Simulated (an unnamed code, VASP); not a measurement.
# BaC2: VASP beside the unnamed code, part 2 of 2

One calculation is typed for both programs; each brings its own data sets. How far apart do they land? Of the first pair: The structure shown is the start of the unnamed-code relaxation below; VASP solves that cell, so the two are compared at the walk's first step.

VASP 6.6.1 and the unnamed code.

So far: Set-up; the unnamed code: relaxation, HSE06.

## 3. VASP: single point, HSE06, start cell, pair 1

Level of this step: HSE06; plane waves and PAW (Ba_sv, C) (VASP).

The same cell, functional, mesh and smearing now go to VASP, with its own data sets.

Lines of VASP's logs that name or quote its potential files are left out.

The run reads the wave functions of an earlier VASP run, which isn't shown here.

INCAR

```
SYSTEM = BaC2
PREC = Accurate
ENCUT = 520
EDIFF = 1E-06
NELM = 100
ISMEAR = 0
SIGMA = 0.02
LREAL = .FALSE.
ALGO = Normal
LHFCALC = .TRUE.
AEXX = 0.25
GGA = PE
HFSCREEN = 0.208
LASPH = .TRUE.
NBANDS = 15
PRECFOCK = Fast
LORBIT = 11
LWAVE = .FALSE.
LCHARG = .FALSE.
KPAR = 8
ISIF = 2
```

POSCAR

```
BaC2
1.0
   -2.2035210000      2.2035210000      3.6344930000
    2.2035210000     -2.2035210000      3.6344930000
    2.2035210000      2.2035210000     -3.6344930000
Ba C
1 2
Direct
    0.0000000000      0.0000000000      0.0000000000
    0.5870080091      0.5870080091      0.0000000000
    0.4129919909      0.4129919909      0.0000000000
```

KPOINTS

```
Automatic mesh
0
Gamma
6 6 6
0 0 0
```

PAW data sets: Ba_sv and C (PBE family, release 64).

On the command line:

```bash
> mpirun -np 8 vasp_std
```

Numbers of over 12 decimals in the logs are rounded to 6 here.

The log of the run:

```text
[banner, memory and clock lines left out]
running    8 mpi-ranks, on    1 nodes
 distrk:  each k-point on    1 cores,    8 groups
 distr:  one band on    1 cores,    1 groups

 POSCAR found type information on POSCAR BaC
 POSCAR found :  2 types and       3 ions
|                                                                             |
|           W    W    AA    RRRRR   N    N  II  N    N   GGGG   !!!           |
|           W    W   A  A   R    R  NN   N  II  NN   N  G    G  !!!           |
|           W    W  A    A  R    R  N N  N  II  N N  N  G       !!!           |
|           W WW W  AAAAAA  RRRRR   N  N N  II  N  N N  G  GGG   !            |
|           WW  WW  A    A  R   R   N   NN  II  N   NN  G    G                |
|           W    W  A    A  R    R  N    N  II  N    N   GGGG   !!!           |
|                                                                             |
|     For optimal performance we recommend to set                             |
|       NCORE = 2 up to number-of-cores-per-socket                            |
|     NCORE specifies how many cores store one orbital (NPAR=cpu/NCORE).      |
|     This setting can greatly improve the performance of VASP for DFT.       |
|     The default, NCORE=1 might be grossly inefficient on modern             |
|     multi-core architectures or massively parallel machines. Do your        |
|     Unfortunately you need to use the default for GW and RPA                |
|     calculations (for HF NCORE is supported but not extensively tested      |
|     yet).                                                                   |
|                                                                             |

 LDA part: xc-table for (Slater+PW92), standard interpolation
 found WAVECAR, reading the header
 POSCAR, INCAR and KPOINTS ok, starting setup
 FFT: planning ... GRIDC
 FFT: planning ... GRID_SOFT
 FFT: planning ... GRID
 reading WAVECAR
 the WAVECAR file was read successfully
 initial charge from wavefunction
 entering main loop
       N       E                     dE             d eps       ncg     rms          rms(c)
DAV:   1    -0.228297497121E+02   -0.22830E+02   -0.39303E-01   963   0.484E+00    0.555E-01
DAV:   2    -0.228335504280E+02   -0.38007E-02   -0.19428E-02  1273   0.873E-01    0.418E-01
DAV:   3    -0.228329787870E+02    0.57164E-03   -0.83530E-04  1264   0.210E-01    0.239E-01
DAV:   4    -0.228327218770E+02    0.25691E-03   -0.16661E-04  1229   0.106E-01    0.136E-01
DAV:   5    -0.228326415236E+02    0.80353E-04   -0.64811E-05  1236   0.611E-02    0.766E-02
DAV:   6    -0.228326187735E+02    0.22750E-04   -0.20696E-05  1333   0.338E-02    0.427E-02
DAV:   7    -0.228326123130E+02    0.64605E-05   -0.54017E-06  1257   0.180E-02    0.239E-02
DAV:   8    -0.228326106901E+02    0.16229E-05   -0.17701E-06  1106   0.104E-02    0.135E-02
DAV:   9    -0.228326104711E+02    0.21907E-06   -0.68283E-07   940   0.668E-03
   1 F= -.22832610E+02 E0= -.22832610E+02  d E =-.118959E-18
```

Parts of OUTCAR (step 3):

```text
ion  position               nearest neighbor table
   1  0.000  0.000  0.000-   2 3.00   3 3.00   2 3.18   3 3.18   2 3.18   2 3.18   2 3.18   3 3.18
                             3 3.18   3 3.18
   2  0.587  0.587  0.000-   3 1.26   1 3.00   1 3.18   1 3.18   1 3.18   1 3.18
   3  0.413  0.413  0.000-   2 1.26   1 3.00   1 3.18   1 3.18   1 3.18   1 3.18

  LATTYP: Found a body centered tetragonal cell.
 ALAT       =     4.4070420000
 C/A-ratio  =     1.6494024790

 Subroutine GETGRP returns: Found 16 space group operations
 (whereof 16 operations were pure point group operations)

The static configuration has the point symmetry D_4h.

 Found     30 irreducible k-points:

   k-points           NKPTS =     30   k-points in BZ     NKDIM =    216   number of bands    NBANDS=     15

   dimension x,y,z NGX =    36 NGY =   36 NGZ =   36
   dimension x,y,z NGXF=    72 NGYF=   72 NGZF=   72

   ENCUT  =  520.0 eV  38.22 Ry    6.18 a.u.   8.90  8.90  8.90*2*pi/ulx,y,z

   NELECT =      18.0000    total number of electrons

 k-points in reciprocal lattice and weights: Automatic mesh
   0.00000000  0.00000000  0.00000000       0.005
   0.16666667  0.00000000  0.00000000       0.037
   0.33333333  0.00000000 -0.00000000       0.037
   0.50000000  0.00000000  0.00000000       0.019
   0.16666667  0.16666667  0.00000000       0.037
   0.33333333  0.16666667  0.00000000       0.074
   0.50000000  0.16666667 -0.00000000       0.074
  -0.33333333  0.16666667  0.00000000       0.074
  -0.16666667  0.16666667  0.00000000       0.019
[...]
-0.33333333 -0.33333333  0.33333333       0.009
   0.50000000  0.50000000  0.50000000       0.005

  exchange ACFDT corr.  =         0.00000000  see jH, gK, PRB 81, 115126

 average (electrostatic) potential at core
       1 -34.3684       2 -47.9652       3 -47.9652

 E-fermi :  -0.4881

 k-point     1 :       0.0000    0.0000    0.0000
  band No.  band energies     occupation
    ...
      5     -12.0454      2.00000
      6      -3.3133      2.00000
      7      -2.3397      2.00000
      8      -1.1208      2.00000
      9      -1.1208      2.00000
     10       4.0678      0.00000
     11       4.0678      0.00000
     12       4.6049      0.00000
     13       5.5339      0.00000
     14       6.7741      0.00000
    ...

 k-point     2 :       0.1667    0.0000    0.0000
  band No.  band energies     occupation
    ...
      5     -11.9942      2.00000
      6      -3.6673      2.00000
      7      -1.9968      2.00000
      8      -1.3612      2.00000
      9      -1.2688      2.00000
     10       4.1813      0.00000
     11       4.4287      0.00000
     12       4.9975      0.00000
     13       6.1851      0.00000
     14       7.3582      0.00000
    ...

 k-point     3 :       0.3333    0.0000   -0.0000
  band No.  band energies     occupation
    ...
      5     -11.7898      2.00000
      6      -4.0907      2.00000
      7      -2.1518      2.00000
      8      -1.7837      2.00000
      9      -0.9014      2.00000
     10       4.7229      0.00000
     11       5.4476      0.00000
     12       6.0574      0.00000
     13       7.3575      0.00000
     14       8.1124      0.00000
    ...

  Total       -0.1584229     -0.1584229     -1.1914065      0.0000000      0.0000000      0.0000000
  in kB       -3.5957565     -3.5957565    -27.0415975      0.0000000      0.0000000      0.0000000
  external PRESSURE =     -11.4110368 kB  Pullay stress =       0.0000000 kB

  energy-cutoff  :      520.00
  volume of cell :       70.59
      direct lattice vectors                 reciprocal lattice vectors
    -2.203521000  2.203521000  3.634493000     0.000000000  0.226909569  0.137570770
     2.203521000 -2.203521000  3.634493000     0.226909569  0.000000000  0.137570770
     2.203521000  2.203521000 -3.634493000     0.226909569  0.226909569  0.000000000

 POSITION                                       TOTAL-FORCE (eV/Angst)
 -----------------------------------------------------------------------------------
      0.00000      0.00000      0.00000        -0.000000     -0.000000      0.000000
      0.00000      0.00000      4.26695        -0.000000     -0.000000     -0.818170
      0.00000      0.00000      3.00203         0.000000      0.000000      0.818170
 -----------------------------------------------------------------------------------
    total drift:                               -0.000000      0.000000     -0.000000

  FREE ENERGIE OF THE ION-ELECTRON SYSTEM (eV)
  ---------------------------------------------------
  free  energy   TOTEN  =       -22.8326104711 eV

  energy  without entropy=      -22.8326104711  energy(sigma->0) =      -22.83261047

 total charge
# of ion       s       p       d       tot
------------------------------------------
    1        2.003   5.638   0.188   7.828
    2        0.939   1.560   0.000   2.499
    3        0.939   1.560   0.000   2.499
--------------------------------------------------
tot          3.881   8.758   0.188  12.827

[... 3 further parts left out ...]
```

Harder data sets than Ba_sv exist (the GW ones), and pressures, volumes and forces can shift noticeably with them.

## 4. Comparison

Known differences besides the potentials themselves: exact exchange at q = 0 is treated differently, which shows on coarse meshes; VASP keeps PBE cores, the unnamed code makes them for the functional; the cutoff is 420 eV in the unnamed code and 520 eV in VASP; VASP takes a coarser grid for exact exchange (PRECFOCK = Fast). Total energies have different zeros and are not compared.

Forces (eV/Å; atoms numbered as in POSCAR):

| atom | unnamed code x, y, z | VASP x, y, z |
| --- | --- | --- |
| Ba1 | 0.000, 0.000, 0.000 | 0.000, 0.000, 0.000 |
| C2 | 0.000, 0.000, -0.927 | 0.000, 0.000, -0.818 |
| C3 | 0.000, 0.000, 0.927 | 0.000, 0.000, 0.818 |

The forces differ by 51 meV/Å r.m.s., which is 13.3 % of the r.m.s. force of 0.386 eV/Å (both taken over all components).

## 5. The unnamed code: relaxation, HSE06

This run makes the geometry at which the two programs are then compared. The cell compared in this pair holds 69.14 Å³, against 70.59 Å³ for the pair before.

The structure compared here is the end of the unnamed-code relaxation.

This is the run of step 2 again, met here at its other cell.

## 6. VASP: single point, HSE06, relaxed cell, pair 2

The same cell, functional, mesh and smearing now go to VASP, with its own data sets.

The run reads the wave functions of an earlier VASP run, which isn't shown here.

INCAR is that of step 3.

POSCAR

```
BaC2
1.0
   -2.1886271867      2.1886271867      3.6085482433
    2.1886271867     -2.1886271867      3.6085482433
    2.1886271867      2.1886271867     -3.6085482433
Ba C
1 2
Direct
    0.0000000000      0.0000000000      0.0000000000
    0.5867413767      0.5867413767      0.0000000000
    0.4132586233      0.4132586233      0.0000000000
```

KPOINTS is that of step 3.

On the command line:

```bash
> mpirun -np 8 vasp_std
```

The log of the run:

```text
[banner, memory and clock lines left out]
running    8 mpi-ranks, on    1 nodes
[...]
[... a notice as in an earlier step ...]

 LDA part: xc-table for (Slater+PW92), standard interpolation
 found WAVECAR, reading the header
 POSCAR, INCAR and KPOINTS ok, starting setup
[...]
reading WAVECAR
 the WAVECAR file was read successfully
 initial charge from wavefunction
 entering main loop
       N       E                     dE             d eps       ncg     rms          rms(c)
DAV:   1    -0.228336060858E+02   -0.22834E+02   -0.38772E-01   935   0.481E+00    0.551E-01
DAV:   2    -0.228374319443E+02   -0.38259E-02   -0.19469E-02  1266   0.880E-01    0.422E-01
DAV:   3    -0.228368732746E+02    0.55867E-03   -0.80266E-04  1257   0.208E-01    0.242E-01
DAV:   4    -0.228366224880E+02    0.25079E-03   -0.16365E-04  1229   0.105E-01    0.138E-01
DAV:   5    -0.228365450009E+02    0.77487E-04   -0.63809E-05  1222   0.606E-02    0.775E-02
DAV:   6    -0.228365232405E+02    0.21760E-04   -0.20092E-05  1319   0.334E-02    0.431E-02
DAV:   7    -0.228365171480E+02    0.60925E-05   -0.51509E-06  1257   0.177E-02    0.242E-02
DAV:   8    -0.228365156577E+02    0.14903E-05   -0.16252E-06  1042   0.102E-02    0.138E-02
DAV:   9    -0.228365154648E+02    0.19287E-06   -0.73536E-07   940   0.694E-03
   1 F= -.22836515E+02 E0= -.22836515E+02  d E =-.162190E-14
```

From OUTCAR (step 6):

```text
  Total        0.1541828      0.1541828      0.4303610      0.0000000     -0.0000000      0.0000000
  in kB        3.5728138      3.5728138      9.9725765      0.0000000     -0.0000000      0.0000000
  external PRESSURE =       5.7060680 kB  Pullay stress =       0.0000000 kB

 POSITION                                       TOTAL-FORCE (eV/Angst)
 -----------------------------------------------------------------------------------
      0.00000      0.00000      0.00000        -0.000000     -0.000000      0.000000
      0.00000      0.00000      4.23457         0.000000      0.000000      0.116230
      0.00000      0.00000      2.98253         0.000000      0.000000     -0.116230
 -----------------------------------------------------------------------------------
    total drift:                                0.000000      0.000000     -0.000000

  FREE ENERGIE OF THE ION-ELECTRON SYSTEM (eV)
  ---------------------------------------------------
  free  energy   TOTEN  =       -22.8365154648 eV

  energy  without entropy=      -22.8365154648  energy(sigma->0) =      -22.83651546

[... 1 part as in an earlier step ...]

[... 2 further parts left out ...]
[key lines of the parts left out:]
E-fermi :  -0.4065
```

The run ends at a pressure of 0.57 GPa, with forces up to 0.12 eV/Å.

## 7. Comparison

What differs besides the data sets and the points named for the pairs above, as far as they apply: the unnamed code's pressure holds a Pulay correction, VASP's none. Total energies have different zeros and are not compared.

The two programs side by side:

| quantity | unnamed code | VASP | difference |
| --- | --- | --- | --- |
| pressure (GPa) | -0.02 | 0.57 | -0.59 |
| gap on the k mesh (eV) | 2.865 | 2.821 | +0.043 |

Forces (eV/Å; atoms numbered as in POSCAR):

| atom | unnamed code x, y, z | VASP x, y, z |
| --- | --- | --- |
| Ba1 | 0.000, 0.000, 0.000 | 0.000, 0.000, 0.000 |
| C2 | 0.000, 0.000, 0.001 | 0.000, 0.000, 0.116 |
| C3 | 0.000, 0.000, -0.001 | 0.000, 0.000, -0.116 |

The forces differ by 54 meV/Å r.m.s., where the r.m.s. force is 0.001 eV/Å in the unnamed code and 0.055 eV/Å in VASP: the atoms lie near their places of rest in the unnamed code, so a percentage would say little (all taken over all components). A gap on the mesh is an upper bound, since the band edges may lie between its points.

## 8. Outcome

```json
{
  "r.m.s. force difference (single point, HSE06, start cell, pair 1)": "13 % of the r.m.s. force",
  "r.m.s. force difference (single point, HSE06, relaxed cell, pair 2)": "54 meV/Å",
  "difference in pressure (single point, HSE06, relaxed cell, pair 2)": "-0.59 GPa",
  "difference in gap on the k mesh (single point, HSE06, relaxed cell, pair 2)": "0.043 eV"
}
```

What this shows: The r.m.s. force difference is 54 meV/Å (single point, HSE06, relaxed cell, pair 2), beyond the 12 meV/Å picked in this series as the mark of a large difference. What causes the difference of the single point, HSE06, start cell, pair 1 pair stays open here. What causes the difference of the single point, HSE06, relaxed cell, pair 2 pair stays open here. Such differences can come from data sets, numerical settings and the points named under the comparisons, not from the functional's error against experiment.

[Lines on the potential files, build, host, timing and source positions are cut from VASP's logs without a mark.]

[Logs are printed without paths, hosts, clocks, repeated set-up lines and the standing remarks that a program may print on its own settings, such as how far it seeks lower states.]

[Hosts, paths, dates, database ids (printed as entryN), source tags and the programs' standing remarks are cut or masked in the printed files.]

[VASP runs that did not converge can be left out without a line of their own.]
